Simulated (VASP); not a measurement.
Write the native input for VASP 6.6.1 that does the following.

```
Task                   : single point
Functional             : PBE
Potentials or basis    : VASP PAW PBE potentials, release 64 (Pb_d, Li_sv)
Cutoff                 : 900 eV
k mesh                 : 18 × 18 × 18
Occupations            : fermi-dirac, width 0.1 eV
Spin                   : no spin polarisation
Further INCAR settings : ADDGRID = False; ALGO = Normal; EDIFF = 1e-08; NBANDS = 16
```

The structure of LiPb lies in POSCAR:

```
LiPb
1.0
    2.4935000000      1.4396228962      2.0626666667
   -2.4935000000      1.4396228962      2.0626666667
    0.0000000000     -2.8792457924      2.0626666667
Pb Li
1 1
Direct
    0.0000000000      0.0000000000      0.0000000000
    0.5000000000      0.5000000000      0.5000000000
```

The input as run:

INCAR

```
PREC = Accurate ; ENCUT = 900
EDIFF = 1E-8 ; ISMEAR = -1
SIGMA = 0.1 ; LREAL = F
LASPH = T ; NELM = 100
ALGO = Normal ; ISIF = 2
LWAVE = F ; LCHARG = F
GGA = PE ; NBANDS = 16
ADDGRID = F
```

KPOINTS

```
regular mesh
0
Gamma
  18 18 18
```

Potentials or basis: VASP PAW PBE potentials, release 64 (Pb_d, Li_sv).

Launch:

```console
$ cat potpaw_PBE.64/Pb_d/POTCAR potpaw_PBE.64/Li_sv/POTCAR > POTCAR
$ mpirun -np 1 vasp_std > vasp.out
```

Results of the run:

```
Pressure               : 0.9 GPa
Band gap on the k mesh : none (metal or under the smearing width)
```

Wall time 7.9 min on 1 thread of Intel(R) Xeon(R) Platinum 8259CL CPU @ 2.50GHz (Skylake/Cascade Lake) (shared host), peak memory 0.9 GiB.
